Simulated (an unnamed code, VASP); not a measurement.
# TiSeS: VASP beside the unnamed code, part 2 of 2

One calculation is typed for both programs; each brings its own data sets. How far apart do they land? Of the first pair: The structure shown is the start of the unnamed-code relaxation below; VASP solves that cell, so the two are compared at the walk's first step.

VASP 6.6.1 and the unnamed code.

So far: Starting point; the unnamed code: relaxation, PBE; VASP: single point, PBE, start cell, pair 1.

## Step 3: VASP: single point, PBE, start cell, pair 1 (continued)

Level of this step: PBE, no spin polarisation; plane waves and PAW (Se, Ti_sv, S) (VASP).

Numbers of over 12 decimals in the logs are rounded to 6 here.

From OUTCAR (step 3):

```text
ion  position               nearest neighbor table
   1  0.000  0.000  0.368-   2 2.83   2 2.83   2 2.83
   2  0.333  0.667  0.313-   3 2.74   3 2.74   3 2.74   1 2.83   1 2.83   1 2.83
   3  0.667  0.333  0.262-   2 2.74   2 2.74   2 2.74

  LATTYP: Found a hexagonal cell.
 ALAT       =     3.9554440000
 C/A-ratio  =     7.6314155882

 Subroutine GETGRP returns: Found  6 space group operations
 (whereof  6 operations were pure point group operations)

The static configuration has the point symmetry C_3v.

 Found     10 irreducible k-points:

   k-points           NKPTS =     10   k-points in BZ     NKDIM =     10   number of bands    NBANDS=     18

   dimension x,y,z NGX =    28 NGY =   28 NGZ =  200
   dimension x,y,z NGXF=    56 NGYF=   56 NGZF=  400

   ENCUT  =  400.0 eV  29.40 Ry    5.42 a.u.   6.45  6.45 49.23*2*pi/ulx,y,z

   NELECT =      24.0000    total number of electrons

 k-points in reciprocal lattice and weights: Automatic mesh
   0.00000000  0.00000000  0.00000000       0.016
   0.12500000 -0.00000000  0.00000000       0.094
   0.25000000 -0.00000000  0.00000000       0.094
   0.37500000 -0.00000000  0.00000000       0.094
   0.50000000 -0.00000000  0.00000000       0.047
   0.12500000  0.12500000  0.00000000       0.094
   0.25000000  0.12500000  0.00000000       0.188
   0.37500000  0.12500000  0.00000000       0.188
   0.25000000  0.25000000  0.00000000       0.094
   0.37500000  0.25000000  0.00000000       0.094

 dipolmoment           0.000000      0.000000     -0.030054 electrons x Angstroem

 average (electrostatic) potential at core
       1 -61.9492       2 -86.9297       3 -95.1646

 E-fermi :  -4.3717

 k-point     1 :       0.0000    0.0000    0.0000
  band No.  band energies     occupation
    ...
      8      -6.2765      2.00000
      9      -6.2765      2.00000
     10      -5.1235      2.00000
     11      -4.4643      1.72859
     12      -4.4643      1.72859
     13      -4.0887      0.00693
     14      -4.0887      0.00693
     15      -3.7236      0.00000
     16      -2.1417      0.00000
     17      -2.1417      0.00000
    ...

 k-point     2 :       0.1250   -0.0000    0.0000
  band No.  band energies     occupation
    ...
      8      -6.5139      2.00000
      9      -6.2498      2.00000
     10      -5.2585      2.00000
     11      -4.9701      1.99999
     12      -4.8197      1.99974
     13      -4.0158      0.00162
     14      -3.7900      0.00002
     15      -3.5237      0.00000
     16      -2.4819      0.00000
     17      -2.2140      0.00000
    ...

 k-point     3 :       0.2500   -0.0000    0.0000
  band No.  band energies     occupation
    ...
      8      -6.8808      2.00000
      9      -6.2351      2.00000
     10      -6.2047      2.00000
     11      -5.2050      2.00000
     12      -5.0536      2.00000
     13      -4.0863      0.00661
     14      -3.5893      0.00000
     15      -3.4082      0.00000
     16      -2.6474      0.00000
     17      -2.2844      0.00000
    ...

  Total       -8.4144587     -8.4144588     -6.4786438      0.0000000      0.0000000      0.0000000
  in kB      -32.9621329    -32.9621331    -25.3789252      0.0000000      0.0000000      0.0000000
  external PRESSURE =     -30.4343971 kB  Pullay stress =       0.0000000 kB

  energy-cutoff  :      400.00
  volume of cell :      409.00
      direct lattice vectors                 reciprocal lattice vectors
     3.955444000  0.000000000  0.000000000     0.252816119  0.145963454  0.000000000
    -1.977722000  3.425515000  0.000000000     0.000000000  0.291926907  0.000000000
     0.000000000  0.000000000 30.185637000     0.000000000  0.000000000  0.033128338

 POSITION                                       TOTAL-FORCE (eV/Angst)
 -----------------------------------------------------------------------------------
      0.00000      0.00000     11.11402         0.000000      0.000000     -1.755817
      0.00000      2.28368      9.44083        -0.000000     -0.000000     -0.532239
      1.97772      1.14184      7.92120         0.000000     -0.000000      2.288056
 -----------------------------------------------------------------------------------
    total drift:                               -0.000000     -0.000445      0.000484

  FREE ENERGIE OF THE ION-ELECTRON SYSTEM (eV)
  ---------------------------------------------------
  free  energy   TOTEN  =       -17.5696408954 eV

  energy  without entropy=      -17.5662675168  energy(sigma->0) =      -17.56795421

 vacuum level on the upper side and lower side of the slab         1.480         1.882

 total charge
# of ion       s       p       d       tot
------------------------------------------
    1        1.474   2.243   0.014   3.731
    2        2.141   6.069   1.606   9.817
    3        1.357   2.252   0.000   3.609
--------------------------------------------------
tot          4.972  10.565   1.620  17.157

[... 3 further parts left out ...]
```

This run has no spin polarisation, so a moment on Ti, if there is one, isn't seen. The gap is read on the k-mesh alone, so it is an upper bound where the band edges lie off the mesh.

## Step 4: Differences

Known differences besides the potentials themselves: the unnamed code cuts the interaction across the vacuum, VASP repeats the sheet with a dipole correction (LDIPOL); the data sets hold 34 valence electrons in the unnamed code (on its default PAW (the set named soft_2) files) and 24 in VASP; the cutoff is 420 eV in the unnamed code and 400 eV in VASP. Total energies have different zeros and are not compared.

Forces (eV/Å; atoms numbered as in POSCAR):

| atom | unnamed code x, y, z | VASP x, y, z |
| --- | --- | --- |
| Se1 | 0.000, 0.000, -1.766 | 0.000, 0.000, -1.756 |
| Ti2 | 0.000, 0.000, -0.529 | 0.000, 0.000, -0.532 |
| S3 | 0.000, 0.000, 2.295 | 0.000, 0.000, 2.288 |

The forces differ by 4.2 meV/Å r.m.s., which is 0.4 % of the r.m.s. force of 0.978 eV/Å (both taken over all components). Where the cell holds vacuum, a pressure given here is an average over it and none of the material.

## Step 5: unnamed code: relaxation, PBE

This run makes the geometry at which the two programs are then compared.

The structure compared here is the end of the unnamed-code relaxation.

This is the run of step 2 again, met here at its other cell.

## Step 6: VASP: single point, PBE, relaxed cell, pair 2

The same cell, functional, mesh and smearing now go to VASP, with its own data sets.

INCAR

```
SYSTEM = TiSeS
PREC = Accurate
ENCUT = 400
EDIFF = 1E-06
NELM = 120
ISMEAR = -1
SIGMA = 0.05
LREAL = .FALSE.
ALGO = Normal
GGA = PE
NBANDS = 18
LASPH = .TRUE.
LORBIT = 11
LWAVE = .FALSE.
LCHARG = .FALSE.
ISIF = 2
LDIPOL = .TRUE.
IDIPOL = 3
DIPOL = 0.5 0.5 0.314
LVHAR = .TRUE.
GGA_COMPAT = .FALSE.
NELMDL = -8
```

POSCAR

```
TiSeS
1.0
    3.4722076960      0.0000000051      0.0000000000
   -1.7361038524      3.0070200694      0.0000000000
    0.0000000000      0.0000000000     30.1856374017
Se Ti S
1 1 1
Direct
    0.0000000000      0.0000000000      0.3652322168
    0.3333333333      0.6666666667      0.3112680934
    0.6666666667      0.3333333333      0.2668640698
```

KPOINTS

```
Automatic mesh
0
Gamma
8 8 1
0 0 0
```

The projector-augmented-wave data sets are Se, Ti_sv and S (PBE family, release 64).

Started as:

```sh
$ mpirun -np 1 vasp_std
```

The log of the run:

```text
[... set-up lines as in an earlier step ...]
 entering main loop
       N       E                     dE             d eps       ncg     rms          rms(c)
DAV:   1     0.160550795620E+03    0.16055E+03   -0.96029E+03   440   0.823E+02
DAV:   2     0.204490377335E+01   -0.15851E+03   -0.15589E+03   470   0.231E+02
DAV:   3    -0.216124382247E+02   -0.23657E+02   -0.23596E+02   644   0.810E+01
DAV:   4    -0.225271146546E+02   -0.91468E+00   -0.91331E+00   502   0.155E+01
[...]
DAV:  27    -0.191000940171E+02   -0.19681E-05   -0.59496E-08   312   0.165E-03    0.547E-04
DAV:  28    -0.191000959259E+02   -0.19088E-05   -0.51052E-08   292   0.912E-04    0.614E-04
DAV:  29    -0.191000964539E+02   -0.52797E-06   -0.82013E-09   240   0.523E-04
   1 F= -.19100096E+02 E0= -.19096656E+02  d E =-.688096E-02
```

OUTCAR, selected parts (step 6):

```text
  Total       -0.0624826     -0.0624826     -0.0307197     -0.0000000      0.0000000      0.0000000
  in kB       -0.3176340     -0.3176340     -0.1561655     -0.0000000      0.0000000      0.0000000
  external PRESSURE =      -0.2638112 kB  Pullay stress =       0.0000000 kB

 POSITION                                       TOTAL-FORCE (eV/Angst)
 -----------------------------------------------------------------------------------
      0.00000      0.00000     11.02477        -0.000000      0.000000      0.021591
     -0.00000      2.00468      9.39583         0.000000     -0.000000     -0.000458
      1.73610      1.00234      8.05546        -0.000000      0.000000     -0.021133
 -----------------------------------------------------------------------------------
    total drift:                                0.000000      0.000000      0.000253

  FREE ENERGIE OF THE ION-ELECTRON SYSTEM (eV)
  ---------------------------------------------------
  free  energy   TOTEN  =       -19.1000964539 eV

  energy  without entropy=      -19.0932154967  energy(sigma->0) =      -19.09665598

[... 1 part as in an earlier step ...]

[... 2 further parts left out ...]
[key lines of the parts left out:]
E-fermi :  -3.3879
```

## Step 7: Comparison

What differs besides the data sets and the points named for the pairs above, as far as they apply: the data sets hold 34 valence electrons in the unnamed code (on its default PAW (the set named soft_2) files) and 24 in VASP. Total energies have different zeros and are not compared.

The largest component of a force difference here is 20 meV/Å. Where the cell holds vacuum, a pressure given here is an average over it and none of the material.

## Step 8: Summary of results

```yaml
r_m_s_force_difference_single_point_pbe_start_cell_pair_1: 0.43 % of the r.m.s. force
r_m_s_force_difference_single_point_pbe_relaxed_cell_pair_2: 9.3 meV/Å
```

In words: The r.m.s. force difference is 9.3 meV/Å (single point, PBE, relaxed cell, pair 2), within the 12 meV/Å picked in this series as the mark of a large difference. The data sets hold unlike numbers of valence electrons (34 in the unnamed code and 24 in VASP), so part of the differences may come from the potentials. Such differences can come from data sets, numerical settings and the points named under the comparisons, not from the functional's error against experiment.

[Lines on the potential files, build, host, timing and source positions are cut from VASP's logs without a mark.]

[Logs are printed without paths, hosts, clocks, repeated set-up lines and the standing remarks that a program may print on its own settings, such as how far it seeks lower states.]

[Hosts, paths, dates, database ids (printed as entryN), source tags and the programs' standing remarks are cut or masked in the printed files.]

[VASP runs that did not converge can be left out without a line of their own.]
